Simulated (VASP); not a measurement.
## CuBiSeO under changes of volume

One of the cells (18.036 Å³/atom); the others are scaled copies at fixed shape and fractional positions:

```
Bi Se Cu O
1.0
     3.97587    0.00000    0.00000
     0.00000    3.97587    0.00000
     0.00000    0.00000    9.12756
Bi Se Cu O
2 2 2 2
Cartesian
  1.9879 0.0000 1.2762
  0.0000 1.9879 7.8513
  0.0000 1.9879 2.9863
  1.9879 0.0000 6.1412
  1.9879 1.9879 4.5638
  0.0000 0.0000 4.5638
  0.0000 0.0000 0.0000
  1.9879 1.9879 0.0000
```

The cell is a database's computed one.

* Program: VASP 6.6.1
* Functional: PBE
* Potentials or basis: VASP PAW PBE potentials, release 64 (Bi_d, Se, Cu, O)
* Cutoff: 520 eV
* k mesh: 7 × 7 × 3
* Occupations: fermi-dirac, width 0.05 eV
* Spin: no spin polarisation

```tsv
volume (Å³/atom)	energy over the lowest point (meV/atom)	pressure (GPa)	gap on the mesh (eV)	largest force (eV/Å)
16.621	?	?	?	?
16.975	12.23	5.1	0.46	0.530
17.328	3.34	2.8	0.40	0.285
18.036	0.00	-1.3	0.31	0.153
18.389	4.56	-3.0	0.26	0.350
18.743	12.67	-4.5	0.22	0.533
```

What does the run at 16.621 Å³/atom give?

Energy over the lowest point 26.70 meV/atom; pressure 7.8 GPa; gap on the mesh 0.50 eV; largest force 0.794 eV/Å.

Worked out: A Birch-Murnaghan fit of order 3 (a polynomial in V^(-2/3)) to the other rows has its minimum at 17.81 Å³/atom with B0 = V·E''(V) = 98 GPa and B' = 4.8 at fixed shape and positions, which overstates the stiffness. It gives 26.78 meV/atom at 16.621 Å³/atom, against the run's 26.70, and -dE/dV = 8.0 GPa, against 7.8. A straight line through the other rows of the gap, of slope -2.4 eV per unit of ln V, extrapolates to 0.51 eV, against the run's 0.50.

Energies are extrapolated to zero smearing.

Caveats: spin-orbit coupling is left out, which as a rule narrows the gap of such compounds by several tenths of an eV; an odd mesh through Γ misses points on the zone boundary, where band edges often lie.

Timing: 6 timed runs behind this (PBE equation of state; inputs of 8 atoms) needed 87 to 93 s of wall time each (median 90 s), on one MPI rank of Intel Xeon 6975P-C (Granite Rapids). Launch command: `mpirun -np 1 vasp_std > vasp.out`. The hosts were shared, so the times are rough.
